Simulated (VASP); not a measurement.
EuMg, 2 atoms in the cell. Symmetry: Pm-3m, No. 221, cubic system. Conventional cell: a = 4.041 Å, b = 4.041 Å, c = 4.041 Å, α = 90.00°, β = 90.00°, γ = 90.00°. Eu (site symmetry m-3m) has 8 Mg at 3.50 Å as nearest neighbours. Mg (site symmetry m-3m) is surrounded by 8 Eu at 3.50 Å. The cell comes from a database or a generator and needn't be the stable form of this composition.

| Quantity | Value |
| --- | --- |
| Program | VASP 6.6.1 |
| Task | single point |
| Functional | PBE |
| Potentials or basis | VASP PAW PBE potentials, release 64 (Eu, Mg) |
| Cutoff | 520 eV |
| k mesh | 8 × 8 × 8 |
| Occupations | fermi-dirac, width 0.05 eV |
| Spin | collinear spin, typed start |
| Starting moments | [7.0, 0.0] μB |
| Hubbard terms | Eu f U = 6.0 eV |
| Dipole correction | no |
| Further INCAR settings | ALGO = Normal; EDIFF = 1e-07; NBANDS = 20 |

Potentials or basis: VASP PAW PBE potentials, release 64 (Eu, Mg).

Launch:

```console
$ cat potpaw_PBE.64/Eu/POTCAR potpaw_PBE.64/Mg/POTCAR > POTCAR
$ mpirun -np 1 vasp_std > vasp.out
```

Hardware: 1 thread of Intel(R) Xeon(R) Platinum 8488C (Sapphire Rapids) (shared host).

Problem. How long does it take, and how much memory?

Solution. Run time: 2.2 min on 1 thread of Intel(R) Xeon(R) Platinum 8488C (Sapphire Rapids), with other jobs on the host, peak memory 0.25 GiB. Counts: scf iterations 19, k points 35.
